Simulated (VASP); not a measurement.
# Band-edge properties of CuCl (R3m), part 7 of 9

Wanted: where the band edges of CuCl lie, how heavy the carriers are and how strain moves the gap. The start is a computed cell from the Materials Project.

VASP 6.6.1, plane waves and PAW; the level of theory is named at each step.

So far, least gap on mesh and path (eV): step 3 (bands on a dense mesh, LDA) 0.439; step 5 (bands with spin-orbit coupling, LDA, spin-orbit coupling) 0.383; step 8 (bands on the mesh of the strain series, LDA) 0.438; step 10 (bands of the strained cell, strain hydrostatic -0.5 %, LDA) 0.468; step 12 (bands of the strained cell, strain hydrostatic 0.5 %, LDA) 0.411.

**14. Bands of the strained cell, strain along x -0.5 %**

Level of this step: LDA; plane waves and PAW (Cu, Cl) (VASP).

The input, INCAR:

```
SYSTEM = CuCl
PREC = Accurate
ENCUT = 400
EDIFF = 1E-06
NELM = 100
ISMEAR = 0
SIGMA = 0.02
LREAL = .FALSE.
ALGO = Normal
GGA = CA
NBANDS = 21
LASPH = .TRUE.
LORBIT = 11
LWAVE = .FALSE.
LCHARG = .FALSE.
KPAR = 4
ISIF = 2
```

The input, POSCAR:

```
CuCl
1.0
    1.9075732498      1.1068722900      3.0685600000
   -1.9075732498      1.1068722900      3.0685600000
    0.0000000000     -2.2137445810      3.0685600000
Cu Cl
1 1
Direct
    0.9903570062      0.9903570062      0.9889594135
    0.2426429938      0.2426429938      0.2440405865
```

The input, KPOINTS:

```
Automatic mesh
0
Gamma
10 10 10
0 0 0
```

The input, KPOINTS_OPT:

```
Line mode
16
Line-mode
Reciprocal
  0.00000000   0.00000000   0.00000000 GAMMA
 -0.97140788  -0.97140788   0.03111100 Y

 -0.97140788  -0.97140788   0.03111100 Y
 -0.48793368  -0.48793368   0.51458519 F

 -0.48793368  -0.48793368   0.51458519 F
 -0.50000000  -0.50000000   0.50000000 L

 -0.50000000  -0.50000000   0.50000000 L
 -0.49750625  -0.50249375   0.50000000 I

  0.49750625  -0.49750625  -0.50000000 I1
  0.00000000   0.00000000  -0.50000000 Z

  0.00000000   0.00000000  -0.50000000 Z
 -1.45488207  -1.45488207  -1.45236319 H

 -1.45488207  -1.45488207  -1.45236319 H
 -0.51206632  -0.51206632   0.48541481 F1

  1.45488207   0.45488207   1.45236319 H1
  0.97140788  -0.02859212   0.96888900 Y1

  0.97140788  -0.02859212   0.96888900 Y1
  0.50000000  -0.50000000   0.00000000 X

  0.50000000  -0.50000000   0.00000000 X
  0.00000000   0.00000000   0.00000000 GAMMA

  0.00000000   0.00000000   0.00000000 GAMMA
  0.00000000  -0.50000000   0.50000000 N

  0.00000000  -0.50000000   0.00000000 M
  0.00000000   0.00000000   0.00000000 GAMMA
```

PAW data sets: Cu and Cl (LDA family, release 64).

Command:

```
mpirun -np 4 vasp_std
```

Output:

```text
[... set-up lines as in an earlier step ...]
 entering main loop
       N       E                     dE             d eps       ncg     rms          rms(c)
DAV:   1     0.110865600552E+03    0.11087E+03   -0.67271E+03 12449   0.887E+02
DAV:   2     0.196496680828E+01   -0.10890E+03   -0.95870E+02 12706   0.218E+02
DAV:   3    -0.777236259342E+01   -0.97373E+01   -0.94955E+01 14632   0.655E+01
DAV:   4    -0.797551953975E+01   -0.20316E+00   -0.20275E+00 14048   0.898E+00
[...]
DAV:  10    -0.774188407948E+01   -0.79742E-05   -0.30632E-04 17125   0.243E-01    0.225E-02
DAV:  11    -0.774188841957E+01   -0.43401E-05   -0.12789E-05 16778   0.280E-02    0.103E-02
DAV:  12    -0.774188823251E+01    0.18705E-06   -0.15223E-07  9280   0.887E-03
   1 F= -.77418882E+01 E0= -.77418882E+01  d E =-.435573E-39
 Start KPOINTS_OPT (optional k-point list driver)
k-point batch [1-192\192]
       N       E                     dE             ncg
DAV:   1     0.236976255201E+05   -0.52969E+05     8597
DAV:   2     0.274283217027E+04   -0.20955E+05     8752
DAV:   3     0.803287572820E+03   -0.19395E+04     9406
DAV:   4     0.761284416905E+03   -0.42003E+02     9698
[...]
DAV:   8     0.760240981613E+03   -0.40236E-04     8229
DAV:   9     0.760240979911E+03   -0.17021E-05     6372
DAV:  10     0.760240979558E+03   -0.35302E-06     6432
```

It took 2.7 min on 4 MPI ranks of AMD EPYC 7R43, shared host; peak memory 1.2 GiB.

Parts of OUTCAR (step 14):

```text
  Total       -1.4467386     -1.4938420     -1.2676986      0.0000000      0.0077347      0.0000000
  in kB      -59.6260495    -61.5673754    -52.2470737      0.0000000      0.3187804      0.0000000
  external PRESSURE =     -57.8134995 kB  Pullay stress =       0.0000000 kB

 POSITION                                       TOTAL-FORCE (eV/Angst)
 -----------------------------------------------------------------------------------
      0.00000      0.00309      9.11262         0.000000      0.000084      0.000105
      0.00000     -0.00309      2.23798         0.000000     -0.000084     -0.000105
 -----------------------------------------------------------------------------------
    total drift:                                0.000000     -0.000086     -0.000411

  FREE ENERGIE OF THE ION-ELECTRON SYSTEM (eV)
  ---------------------------------------------------
  free  energy   TOTEN  =        -7.7418882325 eV

  energy  without entropy=       -7.7418882325  energy(sigma->0) =       -7.74188823

[... 1 part as in an earlier step ...]

[... 2 further parts left out ...]
[key lines of the parts left out:]
E-fermi :   3.9086
```

Within 0.02 Å the cell has space group R3m; at a tight tolerance a small distortion makes it Cm. The path was typed for another setting of this lattice: F, F1, H, H1, I, I1, L, N, X, Y and Y1 lie outside the first zone, so these labels don't mark the standard points and true extrema may be missed.

**15. Strained cell, atoms relaxed, strain along x 0.5 %**

Changes to INCAR since step 14:

```diff
@@ -10,3 +10,3 @@
 GGA = CA
-NBANDS = 21
+NBANDS = 15
 LASPH = .TRUE.
@@ -16,2 +16,5 @@
 KPAR = 4
+IBRION = 2
+NSW = 30
 ISIF = 2
+EDIFFG = -0.003
```

The input, POSCAR:

```
CuCl
1.0
    1.9267448402      1.1068722900      3.0685600000
   -1.9267448402      1.1068722900      3.0685600000
    0.0000000000     -2.2137445810      3.0685600000
Cu Cl
1 1
Direct
    0.9896649830      0.9896649830      0.9896649830
    0.2433350170      0.2433350170      0.2433350170
```

KPOINTS is that of step 14.

Command:

```
mpirun -np 4 vasp_std
```

Output:

```text
[... set-up lines as in an earlier step ...]
 entering main loop
       N       E                     dE             d eps       ncg     rms          rms(c)
DAV:   1     0.102767943706E+03    0.10277E+03   -0.72438E+03  8506   0.123E+03
DAV:   2     0.120631359109E-01   -0.10276E+03   -0.94079E+02  9090   0.248E+02
DAV:   3    -0.775438604696E+01   -0.77664E+01   -0.76519E+01 11134   0.742E+01
DAV:   4    -0.795345136232E+01   -0.19907E+00   -0.19892E+00  9991   0.117E+01
[...]
DAV:  11    -0.772749614685E+01   -0.61612E-05   -0.26224E-05 13481   0.685E-02    0.103E-02
DAV:  12    -0.772749432449E+01    0.18224E-05   -0.30393E-06 12800   0.235E-02    0.557E-03
DAV:  13    -0.772749417660E+01    0.14788E-06   -0.10147E-06  6848   0.213E-02
   1 F= -.77274942E+01 E0= -.77274942E+01  d E =-.772749E+01
[...]
2 F= -.77275004E+01 E0= -.77275004E+01  d E =-.622712E-05
[...]
3 F= -.77275143E+01 E0= -.77275143E+01  d E =-.201051E-04
[...]
4 F= -.77275191E+01 E0= -.77275191E+01  d E =-.249495E-04
[...]
reached required accuracy - stopping structural energy minimisation
```

The job ended after 2.9 min (4 MPI ranks; peak memory 0.73 GiB; 11 min of CPU time).

Parts of OUTCAR (step 15):

```text
  Total       -1.6188151     -1.5768040     -1.3324833      0.0000000     -0.0054188      0.0000000
  in kB      -66.0541705    -64.3399476    -54.3706790      0.0000000     -0.2211088      0.0000000
  external PRESSURE =     -61.5882657 kB  Pullay stress =       0.0000000 kB

 POSITION                                       TOTAL-FORCE (eV/Angst)
 -----------------------------------------------------------------------------------
      0.00000     -0.00368      9.10903         0.000000      0.001352      0.000586
      0.00000      0.00368      2.24157         0.000000     -0.001352     -0.000586
 -----------------------------------------------------------------------------------
    total drift:                                0.000000      0.000603     -0.000165

  FREE ENERGIE OF THE ION-ELECTRON SYSTEM (eV)
  ---------------------------------------------------
  free  energy   TOTEN  =        -7.7275191261 eV

  energy  without entropy=       -7.7275191261  energy(sigma->0) =       -7.72751913

[... 2 parts as in an earlier step ...]

[... 2 further parts left out ...]
[key lines of the parts left out:]
E-fermi :   3.7858
```

Hardly anything moved in the relaxation; the energy changed by under 0.2 meV an atom.

**16. Bands of the strained cell, strain along x 0.5 %**

Changes to INCAR since step 15:

```diff
@@ -10,3 +10,3 @@
 GGA = CA
-NBANDS = 15
+NBANDS = 21
 LASPH = .TRUE.
@@ -16,5 +16,2 @@
 KPAR = 4
-IBRION = 2
-NSW = 30
 ISIF = 2
-EDIFFG = -0.003
```

The input, POSCAR:

```
CuCl
1.0
    1.9267448402      1.1068722900      3.0685600000
   -1.9267448402      1.1068722900      3.0685600000
    0.0000000000     -2.2137445810      3.0685600000
Cu Cl
1 1
Direct
    0.9889464269      0.9889464269      0.9906107238
    0.2440535731      0.2440535731      0.2423892762
```

KPOINTS is that of step 15.

The input, KPOINTS_OPT:

```
Line mode
16
Line-mode
Reciprocal
  0.00000000   0.00000000   0.00000000 GAMMA
  0.96661071   0.96661071  -0.03090791 Y

  0.96661071   0.96661071  -0.03090791 Y
  0.49281598   0.49281598  -0.50470265 F

  0.49281598   0.49281598  -0.50470265 F
  1.44040545   1.44040545   1.44288682 H

  1.44040545   1.44040545   1.44288682 H
  0.00000000   0.00000000   0.50000000 Z

  0.00000000   0.00000000   0.50000000 Z
  0.50000000  -0.50000000   0.50000000 I

  0.50000000  -0.50000000   0.50000000 I
  0.50718402  -0.49281598   0.50470265 F1

 -0.44040545  -1.44040545  -1.44288682 H1
  0.03338929  -0.96661071  -0.96909209 Y1

  0.03338929  -0.96661071  -0.96909209 Y1
  0.50000000  -0.50000000   0.00000000 X

  0.50000000  -0.50000000   0.00000000 X
  0.00000000   0.00000000   0.00000000 GAMMA

  0.00000000   0.00000000   0.00000000 GAMMA
  0.50000000   0.00000000  -0.50000000 N

  0.50000000   0.00000000   0.00000000 M
  0.00000000   0.00000000   0.00000000 GAMMA
```

Command:

```
mpirun -np 4 vasp_std
```

Output:

```text
[... set-up lines as in an earlier step ...]
 entering main loop
       N       E                     dE             d eps       ncg     rms          rms(c)
DAV:   1     0.110144366807E+03    0.11014E+03   -0.67281E+03 12452   0.882E+02
DAV:   2     0.191107840111E+01   -0.10823E+03   -0.95040E+02 12720   0.216E+02
DAV:   3    -0.775346822290E+01   -0.96645E+01   -0.94219E+01 14580   0.654E+01
DAV:   4    -0.795713723989E+01   -0.20367E+00   -0.20325E+00 13976   0.897E+00
[...]
DAV:  10    -0.772751497409E+01   -0.81287E-05   -0.30317E-04 17174   0.243E-01    0.224E-02
DAV:  11    -0.772751936389E+01   -0.43898E-05   -0.12659E-05 16521   0.273E-02    0.986E-03
DAV:  12    -0.772751916360E+01    0.20029E-06   -0.15428E-07  9390   0.932E-03
   1 F= -.77275192E+01 E0= -.77275192E+01  d E =-.457083E-24
 Start KPOINTS_OPT (optional k-point list driver)
k-point batch [1-176\176]
       N       E                     dE             ncg
DAV:   1     0.219974833215E+05   -0.45531E+05     7790
DAV:   2     0.276333114021E+04   -0.19234E+05     7967
DAV:   3     0.100162804149E+04   -0.17617E+04     8737
DAV:   4     0.963260956547E+03   -0.38367E+02     8718
[...]
DAV:   8     0.962288218265E+03   -0.45681E-04     7358
DAV:   9     0.962288216267E+03   -0.19976E-05     5973
DAV:  10     0.962288215836E+03   -0.43076E-06     5681
```

The job ended after 2.7 min (4 MPI ranks; peak memory 1.2 GiB).

OUTCAR, selected parts (step 16):

```text
  Total       -1.6344867     -1.5902200     -1.3466367      0.0000000     -0.0062632      0.0000000
  in kB      -66.6936355    -64.8873760    -54.9481943      0.0000000     -0.2555618      0.0000000
  external PRESSURE =     -62.1764020 kB  Pullay stress =       0.0000000 kB

 POSITION                                       TOTAL-FORCE (eV/Angst)
 -----------------------------------------------------------------------------------
      0.00000     -0.00368      9.10903         0.000000      0.001839      0.000888
      0.00000      0.00368      2.24157         0.000000     -0.001839     -0.000888
 -----------------------------------------------------------------------------------
    total drift:                                0.000000      0.000183     -0.000251

  FREE ENERGIE OF THE ION-ELECTRON SYSTEM (eV)
  ---------------------------------------------------
  free  energy   TOTEN  =        -7.7275191636 eV

  energy  without entropy=       -7.7275191636  energy(sigma->0) =       -7.72751916

[... 2 parts as in an earlier step ...]

[... 1 further part left out ...]
[key lines of the parts left out:]
E-fermi :   3.7630
```

The path was typed for another setting of this lattice: F, F1, H, H1, I, N, X, Y and Y1 lie outside the first zone, so these labels don't mark the standard points and true extrema may be missed.

The electronic bands at the labelled points (eV, zero at the valence-band top; v1 is the highest filled band, c1 the lowest empty one):

```csv
point,v4,v3,v2,v1,c1,c2,c3,c4
Γ,-1.58,-0.03,0.00,0.00,0.43,6.57,6.62,6.93
0.53 of the way,-1.45,-1.39,-1.18,-1.16,3.31,4.44,8.61,10.80
Y,-1.58,-0.08,-0.01,-0.01,0.50,6.59,6.63,6.89
0.53 of the way,-1.58,-1.00,-0.33,-0.32,2.31,6.08,7.12,7.14
F,-1.50,-1.42,-0.59,-0.57,2.70,6.83,6.98,7.00
0.53 of the way,-1.50,-1.44,-0.63,-0.55,2.82,6.65,7.16,7.20
H,-1.51,-1.39,-0.56,-0.55,2.68,6.72,7.00,7.02
0.53 of the way,-1.46,-0.91,-0.81,-0.76,3.18,4.71,7.78,8.63
Z,-1.50,-1.45,-0.64,-0.56,2.82,6.68,7.15,7.19
0.47 of the way,-1.67,-1.40,-1.20,-0.84,4.99,5.26,7.31,7.78
I,-1.50,-1.42,-0.59,-0.57,2.70,6.83,6.98,7.00
0.47 of the way,-1.50,-1.42,-0.59,-0.57,2.70,6.83,6.98,7.00
F1,-1.50,-1.42,-0.59,-0.57,2.70,6.83,6.98,7.00
jump to H1,-1.51,-1.39,-0.56,-0.55,2.68,6.72,7.00,7.02
0.47 of the way,-1.59,-0.77,-0.21,-0.21,1.89,6.09,7.04,7.08
Y1,-1.58,-0.08,-0.01,-0.01,0.50,6.59,6.63,6.89
0.47 of the way,-1.52,-1.18,-0.99,-0.47,3.76,5.86,6.28,7.78
X,-1.46,-1.39,-1.18,-1.17,3.30,4.44,8.64,10.88
0.47 of the way,-1.62,-1.27,-1.08,-0.54,4.14,5.71,6.58,8.09
Γ,-1.58,-0.03,0.00,0.00,0.43,6.57,6.62,6.93
0.47 of the way,-1.55,-1.22,-0.98,-0.42,3.69,5.99,6.31,7.87
N,-1.47,-1.39,-1.18,-1.17,3.32,4.45,8.61,10.90
jump to M,-1.50,-1.46,-0.64,-0.57,2.85,6.66,7.19,7.22
0.47 of the way,-1.58,-0.98,-0.33,-0.30,2.25,5.96,7.22,7.34
Γ,-1.58,-0.03,0.00,0.00,0.43,6.57,6.62,6.93
```

Of the projections kept (Cu, Cl), the largest for each band there; the rest of the weight can lie on other orbitals:

```
point       v4       v3       v2       v1       c1       c2       c3       c4
    Γ  Cu 1.00  Cu 0.78  Cu 0.78  Cu 0.78  Cu 0.59  Cu 0.99  Cu 0.99  Cu 1.00
    Y  Cu 1.00  Cu 0.79  Cu 0.78  Cu 0.79  Cu 0.59  Cu 0.99  Cu 0.99  Cu 0.99
    F  Cu 1.00  Cu 0.99  Cu 0.86  Cu 0.85  Cu 0.77  Cl 0.72  Cu 0.94  Cu 0.93
    H  Cu 1.00  Cu 0.99  Cu 0.85  Cu 0.85  Cu 0.76  Cl 0.71  Cu 0.94  Cu 0.94
    Z  Cu 1.00  Cu 0.99  Cu 0.86  Cu 0.85  Cu 0.75  Cl 0.72  Cu 0.94  Cu 0.93
    I  Cu 1.00  Cu 0.99  Cu 0.86  Cu 0.85  Cu 0.77  Cl 0.72  Cu 0.94  Cu 0.94
```

Between step 8 and this run (strain along x 0.5 %) the value for the least gap on mesh and path moves from 0.438 eV to 0.427 eV.

**17. Strained cell, atoms relaxed**

Changes to INCAR since step 16:

```diff
@@ -10,3 +10,3 @@
 GGA = CA
-NBANDS = 21
+NBANDS = 15
 LASPH = .TRUE.
@@ -16,2 +16,5 @@
 KPAR = 4
+IBRION = 2
+NSW = 30
 ISIF = 2
+EDIFFG = -0.003
```

The input, POSCAR:

```
CuCl
1.0
    1.9171590450      1.1013379286      3.0685600000
   -1.9171590450      1.1013379286      3.0685600000
    0.0000000000     -2.2026758581      3.0685600000
Cu Cl
1 1
Direct
    0.9896649830      0.9896649830      0.9896649830
    0.2433350170      0.2433350170      0.2433350170
```

KPOINTS is that of step 16.

Command:

```
mpirun -np 4 vasp_std
```

Output:

```text
[... set-up lines as in an earlier step ...]
 entering main loop
       N       E                     dE             d eps       ncg     rms          rms(c)
DAV:   1     0.102360475379E+03    0.10236E+03   -0.72575E+03  8536   0.123E+03
DAV:   2     0.624099824095E-01   -0.10230E+03   -0.93687E+02  8999   0.247E+02
DAV:   3    -0.777006021791E+01   -0.78325E+01   -0.77190E+01 11179   0.751E+01
DAV:   4    -0.797180074176E+01   -0.20174E+00   -0.20161E+00  9876   0.118E+01
[...]
DAV:  11    -0.774184446202E+01   -0.61318E-05   -0.27282E-05 13614   0.716E-02    0.104E-02
DAV:  12    -0.774184259442E+01    0.18676E-05   -0.32201E-06 12925   0.231E-02    0.589E-03
DAV:  13    -0.774184241206E+01    0.18236E-06   -0.95491E-07  6648   0.219E-02
   1 F= -.77418424E+01 E0= -.77418424E+01  d E =-.774184E+01
[...]
2 F= -.77418533E+01 E0= -.77418533E+01  d E =-.108651E-04
[...]
3 F= -.77418760E+01 E0= -.77418760E+01  d E =-.336037E-04
[...]
4 F= -.77418758E+01 E0= -.77418758E+01  d E =-.333813E-04
[...]
5 F= -.77418833E+01 E0= -.77418833E+01  d E =-.408619E-04
[...]
reached required accuracy - stopping structural energy minimisation
```

It took 3.1 min on 4 MPI ranks; peak memory 0.76 GiB.

Parts of OUTCAR (step 17):

```text
  Total       -1.4779456     -1.4300856     -1.2517484      0.0000000     -0.0078304      0.0000000
  in kB      -60.9122179    -58.9397108    -51.5897029      0.0000000     -0.3227225      0.0000000
  external PRESSURE =     -57.1472106 kB  Pullay stress =       0.0000000 kB

 POSITION                                       TOTAL-FORCE (eV/Angst)
 -----------------------------------------------------------------------------------
      0.00000     -0.00326      9.11269         0.000000      0.000565     -0.000254
      0.00000      0.00326      2.23791         0.000000     -0.000565      0.000254
 -----------------------------------------------------------------------------------
    total drift:                                0.000000     -0.001216      0.000272

  FREE ENERGIE OF THE ION-ELECTRON SYSTEM (eV)
  ---------------------------------------------------
  free  energy   TOTEN  =        -7.7418832740 eV

  energy  without entropy=       -7.7418832740  energy(sigma->0) =       -7.74188327

[... 2 parts as in an earlier step ...]

[... 2 further parts left out ...]
[key lines of the parts left out:]
E-fermi :   3.8765
```

**18. Bands of the strained cell**

Changes to INCAR since step 17:

```diff
@@ -10,3 +10,3 @@
 GGA = CA
-NBANDS = 15
+NBANDS = 21
 LASPH = .TRUE.
@@ -16,5 +16,2 @@
 KPAR = 4
-IBRION = 2
-NSW = 30
 ISIF = 2
-EDIFFG = -0.003
```

The input, POSCAR:

```
CuCl
1.0
    1.9171590450      1.1013379286      3.0685600000
   -1.9171590450      1.1013379286      3.0685600000
    0.0000000000     -2.2026758581      3.0685600000
Cu Cl
1 1
Direct
    0.9894045982      0.9894045982      0.9908868401
    0.2435954018      0.2435954018      0.2421131599
```

KPOINTS is that of step 17.

The input, KPOINTS_OPT:

```
Line mode
16
Line-mode
Reciprocal
  0.00000000   0.00000000   0.00000000 GAMMA
  0.97296349   0.97296349  -0.02454276 Y

  0.97296349   0.97296349  -0.02454276 Y
  0.49271578   0.49271578  -0.50479047 F

  0.49271578   0.49271578  -0.50479047 F
  1.45321119   1.45321119   1.45570494 H

  1.45321119   1.45321119   1.45570494 H
  0.00000000   0.00000000   0.50000000 Z

  0.00000000   0.00000000   0.50000000 Z
  0.50000000  -0.50000000   0.50000000 I

  0.50000000  -0.50000000   0.50000000 I
  0.50728422  -0.49271578   0.50479047 F1

 -0.45321119  -1.45321119  -1.45570494 H1
  0.02703651  -0.97296349  -0.97545724 Y1

  0.02703651  -0.97296349  -0.97545724 Y1
  0.50000000  -0.50000000   0.00000000 X

  0.50000000  -0.50000000   0.00000000 X
  0.00000000   0.00000000   0.00000000 GAMMA

  0.00000000   0.00000000   0.00000000 GAMMA
  0.50000000   0.00000000  -0.50000000 N

  0.50000000   0.00000000   0.00000000 M
  0.00000000   0.00000000   0.00000000 GAMMA
```

Command:

```
mpirun -np 4 vasp_std
```

Output:

```text
[... set-up lines as in an earlier step ...]
 entering main loop
       N       E                     dE             d eps       ncg     rms          rms(c)
DAV:   1     0.109496772679E+03    0.10950E+03   -0.67504E+03 12578   0.888E+02
DAV:   2     0.184966078643E+01   -0.10765E+03   -0.94870E+02 12684   0.217E+02
DAV:   3    -0.777327692531E+01   -0.96229E+01   -0.93751E+01 14661   0.652E+01
DAV:   4    -0.797549548033E+01   -0.20222E+00   -0.20181E+00 13888   0.893E+00
[...]
DAV:  10    -0.774187866277E+01   -0.78594E-05   -0.30627E-04 17169   0.243E-01    0.226E-02
DAV:  11    -0.774188302393E+01   -0.43612E-05   -0.12898E-05 16927   0.285E-02    0.103E-02
DAV:  12    -0.774188282803E+01    0.19590E-06   -0.15824E-07  9320   0.910E-03
   1 F= -.77418828E+01 E0= -.77418828E+01  d E =-.775108E-36
 Start KPOINTS_OPT (optional k-point list driver)
k-point batch [1-176\176]
       N       E                     dE             ncg
DAV:   1     0.225717667106E+05   -0.45554E+05     7768
DAV:   2     0.319047771179E+04   -0.19381E+05     8025
DAV:   3     0.140906178085E+04   -0.17814E+04     8662
DAV:   4     0.137083724559E+04   -0.38225E+02     8866
[...]
DAV:   8     0.136987956656E+04   -0.48166E-04     7530
DAV:   9     0.136987956434E+04   -0.22261E-05     5921
DAV:  10     0.136987956386E+04   -0.47715E-06     5771
```

It took 2.7 min on 4 MPI ranks; peak memory 1.2 GiB; 11 min of CPU time.

Parts of OUTCAR (step 18):

```text
  Total       -1.4935882     -1.4474757     -1.2675104      0.0000000     -0.0072593      0.0000000
  in kB      -61.5569171    -59.6564312    -52.2393205      0.0000000     -0.2991857      0.0000000
  external PRESSURE =     -57.8175563 kB  Pullay stress =       0.0000000 kB

 POSITION                                       TOTAL-FORCE (eV/Angst)
 -----------------------------------------------------------------------------------
      0.00000     -0.00326      9.11269         0.000000      0.000478     -0.000085
      0.00000      0.00326      2.23791         0.000000     -0.000478      0.000085
 -----------------------------------------------------------------------------------
    total drift:                               -0.000000      0.000013     -0.000379

  FREE ENERGIE OF THE ION-ELECTRON SYSTEM (eV)
  ---------------------------------------------------
  free  energy   TOTEN  =        -7.7418828280 eV

  energy  without entropy=       -7.7418828280  energy(sigma->0) =       -7.74188283

[... 2 parts as in an earlier step ...]

[... 1 further part left out ...]
[key lines of the parts left out:]
E-fermi :   3.9000
```

The run ends at a pressure of -5.78 GPa, with forces up to 4.9e-4 eV/Å.

(Part 7 of 9 ends here.)

[Lines on the potential files, build, host, timing and source positions are cut from VASP's logs without a mark.]

[Logs are printed without paths, hosts, clocks, repeated set-up lines and the standing remarks that a program may print on its own settings, such as how far it seeks lower states.]

[Hosts, paths, dates, database ids (printed as entryN), source tags and the programs' standing remarks are cut or masked in the printed files.]

[In band tables of VASP the shares of atoms and orbitals are scaled to a sum of 1 inside the atoms' spheres.]

[Gaps and slopes under strain along one axis are those of the sampled path and mesh points; where strain splits equal valleys, another of them can be the edge.]
